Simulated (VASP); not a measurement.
# CaIrO3 (Cmcm) in VASP: single point with PBEsol

Aim: the single point of CaIrO3 with PBEsol.

All numbers are computed with VASP 6.6.1; they aren't measurements. Logs are shortened: lines on timing, memory, paths and dates and some standing lists are left out, and cuts for length are marked.

**Experimental background.**

“CaIrO3: a Spin-Orbit Mott Insulator Beyond the jeff = 1/2 Ground State”, 2014, arxiv:1402.0893 quotes, for a bulk crystal of CaIrO3: band gap 0.34 eV (from transport).

The results are compared with them further down.

### Step 1. The crystal as given

It takes space group Cmcm (No. 63, orthorhombic). Conventional cell: a = 3.173 Å, b = 9.676 Å, c = 7.247 Å, α = 90.00°, β = 90.00°, γ = 90.00°. Around Ca (site symmetry m2m) lie 8 O at 2.32 to 2.49 Å. Ir (site symmetry 2/m) has 6 O at 1.96 to 2.03 Å as nearest neighbours. O (site symmetry m2m) has 2 Ir at 1.96 Å as nearest neighbours. O (site symmetry m) is surrounded by 2 Ir at 2.03 Å.

### Step 2. Single point, PBEsol, collinear spin, typed start

The input, INCAR:

```
ALGO = Normal
EDIFF = 1E-7
ENCUT = 520
GGA = PS
ISIF = 2
ISMEAR = 0
ISPIN = 2
KPAR = 4
LASPH = True
LCHARG = True
LMAXMIX = 4
LORBIT = 11
LREAL = False
LVHAR = True
LWAVE = False
MAGMOM = 0 0 1 1 0 0 0 0 0 0
NBANDS = 52
NELM = 150
PREC = Accurate
SIGMA = 0.1
```

The input, KPOINTS:

```
k-points
0
Gamma
  10 10 4
```

The input, POSCAR:

```
CaIrO3
1.0
    1.5866046512     -4.8382064703      0.0000000000
    1.5866046512      4.8382064703      0.0000000000
    0.0000000000      0.0000000000      7.2473487307
Ca Ir O
2 2 6
Direct
    0.2479335818      0.7520664182      0.2500000000
    0.7520664182      0.2479335818      0.7500000000
    0.0000000000      0.0000000000      0.0000000000
    0.0000000000      0.0000000000      0.5000000000
    0.9226632826      0.0773367174      0.2500000000
    0.0773367174      0.9226632826      0.7500000000
    0.6259569723      0.3740430277      0.4505486759
    0.3740430277      0.6259569723      0.9505486759
    0.3740430277      0.6259569723      0.5494513241
    0.6259569723      0.3740430277      0.0494513241
```

Potentials or basis: VASP PAW PBE potentials, release 64 (Ca_sv, Ir, O).

On the command line:

```
> cat potpaw_PBE.64/Ca_sv/POTCAR potpaw_PBE.64/Ir/POTCAR potpaw_PBE.64/O/POTCAR > POTCAR
> mpirun -np 4 vasp_std > vasp.out
```

OUTCAR:

```text
EDIFF = 1E-7
   ENCUT = 520
   GGA = PS
   ISIF = 2
   ISMEAR = 0
   ISPIN = 2
   LASPH = True
   LORBIT = 11
   LREAL = False
   NELM = 150
   PREC = Accurate

 ion  position               nearest neighbor table
   1  0.248  0.752  0.250-   5 2.32   5 2.32  10 2.45   7 2.45   7 2.45  10 2.45   9 2.49   8 2.49
                             4 3.01   3 3.01
   2  0.752  0.248  0.750-   6 2.32   6 2.32   8 2.45   8 2.45   9 2.45   9 2.45  10 2.49   7 2.49
                             4 3.01   3 3.01
   3  0.000  0.000  0.000-   5 1.96   6 1.96  10 2.03   8 2.03  10 2.03   8 2.03   1 3.01   2 3.01

   4  0.000  0.000  0.500-   5 1.96   6 1.96   7 2.03   9 2.03   7 2.03   9 2.03   1 3.01   2 3.01

   5  0.923  0.077  0.250-   3 1.96   4 1.96   1 2.32   1 2.32
   6  0.077  0.923  0.750-   3 1.96   4 1.96   2 2.32   2 2.32
   7  0.626  0.374  0.451-   4 2.03   4 2.03   1 2.45   1 2.45   2 2.49
   8  0.374  0.626  0.951-   3 2.03   3 2.03   2 2.45   2 2.45   1 2.49
   9  0.374  0.626  0.549-   4 2.03   4 2.03   2 2.45   2 2.45   1 2.49
  10  0.626  0.374  0.049-   3 2.03   3 2.03   1 2.45   1 2.45   2 2.49

  LATTYP: Found a base centered orthorhombic cell.
 ALAT       =     3.1732093024
 B/A-ratio  =     3.0494089795
 C/A-ratio  =     2.2839176493

  Lattice vectors:

 A1 = (   1.5866046512,  -4.8382064703,   0.0000000000)
 A2 = (   1.5866046512,   4.8382064703,   0.0000000000)
 A3 = (   0.0000000000,   0.0000000000,   7.2473487307)

Analysis of symmetry for initial positions (statically):
=====================================================================
 Subroutine PRICEL returns:
 Original cell was already a primitive cell.

 Routine SETGRP: Setting up the symmetry group for a
 base centered orthorhombic supercell.

 Subroutine GETGRP returns: Found  8 space group operations
 (whereof  4 operations were pure point group operations)
 out of a pool of  8 trial point group operations.

The static configuration has the point symmetry C_2h.
 The point group associated with its full space group is D_2h.

Analysis of symmetry for dynamics (positions and initial velocities):
=====================================================================
 Subroutine PRICEL returns:
 Original cell was already a primitive cell.

 Routine SETGRP: Setting up the symmetry group for a
 base centered orthorhombic supercell.

 Subroutine GETGRP returns: Found  8 space group operations
 (whereof  4 operations were pure point group operations)
 out of a pool of  8 trial point group operations.

The dynamic configuration has the point symmetry C_2h.
 The point group associated with its full space group is D_2h.

Analysis of structural, dynamic, and magnetic symmetry:
[... 182 lines left out ...]
 fundamental gap:      0.0136740424
 Fermi energy:         5.6239475712

 spin component 1

 k-point     1 :       0.0000    0.0000    0.0000
  band No.  band energies     occupation
      1     -33.5076      1.00000
      2     -33.4925      1.00000
      3     -15.4235      1.00000
      4     -15.2208      1.00000
      5     -15.1605      1.00000
      6     -14.6331      1.00000
[... 1237 lines left out ...]
     48      12.3085      0.00000
     49      12.3569      0.00000

 [... further k-points ...]

 spin component 2

 k-point     1 :       0.0000    0.0000    0.0000
  band No.  band energies     occupation
      1     -33.5044      1.00000
      2     -33.4893      1.00000
      3     -15.4018      1.00000
      4     -15.1993      1.00000
      5     -15.1305      1.00000
      6     -14.6303      1.00000
[... 1237 lines left out ...]
     48      12.3353      0.00000
     49      12.3774      0.00000

 [... further k-points ...]

 [bands above 49 left out]

------------------------ aborting loop because EDIFF is reached ----------------------------------------

  FORCE on cell =-STRESS in cart. coord.  units (eV):
  Direction    XX          YY          ZZ          XY          YZ          ZX
  --------------------------------------------------------------------------------------
  -------------------------------------------------------------------------------------
  Total        1.4492144      1.1705959      1.4344205      0.0000000      0.0000000      0.0000000
  in kB       20.8680057     16.8560305     20.6549812      0.0000000      0.0000000      0.0000000
  external PRESSURE =      19.4596724 kB  Pullay stress =       0.0000000 kB

 VOLUME and BASIS-vectors are now :
 -----------------------------------------------------------------------------
  energy-cutoff  :      520.00
  volume of cell :      111.27
      direct lattice vectors                 reciprocal lattice vectors
     1.586604651 -4.838206470  0.000000000     0.315138368 -0.103344081  0.000000000
     1.586604651  4.838206470  0.000000000     0.315138368  0.103344081  0.000000000
     0.000000000  0.000000000  7.247348731     0.000000000  0.000000000  0.137981493

 POSITION                                       TOTAL-FORCE (eV/Angst)
 -----------------------------------------------------------------------------------
      1.58660      2.43910      1.81184         0.000000      0.017704     -0.000000
      1.58660     -2.43910      5.43551         0.000000     -0.017704     -0.000000
      0.00000      0.00000      0.00000         0.000000      0.000000     -0.000000
      0.00000      0.00000      3.62367         0.000000     -0.000000     -0.000000
      1.58660     -4.08986      1.81184         0.000000      0.097544     -0.000000
      1.58660      4.08986      5.43551         0.000000     -0.097544     -0.000000
      1.58660     -1.21881      3.26528         0.000000     -0.130455     -0.040091
      1.58660      1.21881      6.88896         0.000000      0.130455     -0.040091
      1.58660      1.21881      3.98207         0.000000      0.130455      0.040091
      1.58660     -1.21881      0.35839         0.000000     -0.130455      0.040091
 -----------------------------------------------------------------------------------
    total drift:                                0.000000      0.000000     -0.000000

  FREE ENERGIE OF THE ION-ELECTRON SYSTEM (eV)
  ---------------------------------------------------
  free  energy   TOTEN  =       -72.6620423253 eV

  energy  without entropy=      -72.6325395231  energy(sigma->0) =      -72.64729092

 total charge

# of ion       s       p       d       tot
------------------------------------------
    1        2.031   5.870   0.302   8.203
    2        2.031   5.870   0.302   8.203
    3        0.640   0.833   6.892   8.365
    4        0.640   0.833   6.892   8.365
    5        1.554   3.465   0.000   5.019
    6        1.554   3.465   0.000   5.019
    7        1.553   3.427   0.000   4.980
    8        1.553   3.427   0.000   4.980
    9        1.553   3.427   0.000   4.980
   10        1.553   3.427   0.000   4.980
--------------------------------------------------
tot         14.662  34.046  14.387  63.095

 magnetization (x)

# of ion       s       p       d       tot
------------------------------------------
    1        0.001   0.001   0.001   0.003
    2        0.001   0.001   0.001   0.003
    3        0.002   0.001   0.247   0.250
    4        0.002   0.001   0.247   0.250
    5        0.001   0.053   0.000   0.054
    6        0.001   0.053   0.000   0.054
    7        0.001   0.042   0.000   0.043
    8        0.001   0.042   0.000   0.043
    9        0.001   0.042   0.000   0.043
   10        0.001   0.042   0.000   0.043
--------------------------------------------------
tot          0.011   0.278   0.496   0.785
```

stdout:

```text
POSCAR found type information on POSCAR CaIrO
 POSCAR found :  3 types and      10 ions
 scaLAPACK will be used
 -----------------------------------------------------------------------------
|                                                                             |
|                                                                             |
|     You enforced a specific xc type in the INCAR file but a different       |
|     I HOPE YOU KNOW WHAT YOU ARE DOING!                                     |
|                                                                             |
 -----------------------------------------------------------------------------

 LDA part: xc-table for (Slater+PW92), standard interpolation
 POSCAR, INCAR and KPOINTS ok, starting setup
 FFT: planning ... GRIDC
 FFT: planning ... GRID_SOFT
 FFT: planning ... GRID
 WAVECAR not read
 entering main loop
```

It took 17 min on 4 MPI ranks of AMD EPYC 7R43 (Zen 3), shared host; peak memory 0.83 GiB.

Results:

| Quantity | Value |
| --- | --- |
| Free energy | -72.6620 eV |
| Pressure | 1.9 GPa |
| Largest force | 0.136 eV/Å |
| Band gap on the k mesh | none (metal or under the smearing width) |
| Net moment | 0.85 μB per cell |
| Site moments | Ca +0.00; Ir +0.25; O +0.05, +0.04 μB |
| Valence electrons inside the program's atomic spheres | Ca 8.20; Ir 8.37; O 5.02, 4.98 |

Forces on the atoms (eV/Å):
```
Ca   0.000  0.018  0.000
Ca   0.000 -0.018  0.000
Ir   0.000  0.000  0.000
Ir   0.000  0.000  0.000
O    0.000  0.098  0.000
O    0.000 -0.098  0.000
O    0.000 -0.130 -0.040
O    0.000  0.130 -0.040
O    0.000  0.130  0.040
O    0.000 -0.130  0.040
```

Levels at points of the mesh, in eV from the Fermi level:
Spin up:
```
           k point  band 34  band 35  band 36  band 37  band 38  band 39  band 40  band 41
(0.00, 0.00, 0.00)    -1.80    -1.45    -0.22    -0.17     0.12     2.66     3.02     3.38
(0.50, 0.00, 0.00)    -1.67    -1.54    -1.42    -0.11     0.38     2.21     2.31     2.73
(0.50, 0.50, 0.00)    -1.92    -1.73    -0.16    -0.14     0.07     2.19     3.56     3.57
(0.00, 0.00, 0.50)    -1.52    -0.78    -0.78     0.02     0.02     3.03     3.03     3.19
(0.50, 0.00, 0.50)    -1.64    -1.03    -1.03    -0.06    -0.06     2.27     2.27     3.54
(0.50, 0.50, 0.50)    -1.80    -0.86    -0.86    -0.02    -0.02     3.24     3.24     3.56
```
Spin down:
| k point | band 33 | band 34 | band 35 | band 36 | band 37 | band 38 | band 39 | band 40 |
| --- | --- | --- | --- | --- | --- | --- | --- | --- |
| (0.00, 0.00, 0.00) | -2.08 | -1.71 | -1.36 | -0.03 | 0.02 | 0.38 | 2.77 | 3.10 |
| (0.50, 0.00, 0.00) | -2.18 | -1.55 | -1.42 | -1.26 | 0.12 | 0.65 | 2.31 | 2.41 |
| (0.50, 0.50, 0.00) | -2.13 | -1.83 | -1.65 | 0.03 | 0.05 | 0.33 | 2.29 | 3.65 |
| (0.00, 0.00, 0.50) | -1.44 | -1.44 | -0.53 | -0.53 | 0.21 | 0.21 | 3.11 | 3.11 |
| (0.50, 0.00, 0.50) | -1.52 | -1.52 | -0.87 | -0.87 | 0.19 | 0.19 | 2.37 | 2.37 |
| (0.50, 0.50, 0.50) | -1.72 | -1.72 | -0.60 | -0.60 | 0.17 | 0.17 | 3.33 | 3.33 |

Caveat: the PAW data sets were made with another functional, which shifts forces and pressure a little.

### Step 3. Comparison with measurements

Step 2. Against the measured gap of CaIrO3, 0.34 eV (from transport; quoted in “CaIrO3: a Spin-Orbit Mott Insulator Beyond the jeff = 1/2 Ground State”, 2014, arxiv:1402.0893), the calculated 0.00 eV is off by -0.34 eV. Spin-orbit coupling on Ir is left out. The value is that of PBEsol on a finite k mesh, which can miss the band edges, without temperature or zero-point motion. Semilocal functionals fall short of measured gaps as a rule. The run's magnetic order (collinear spin, typed start) needn't be the measured crystal's.
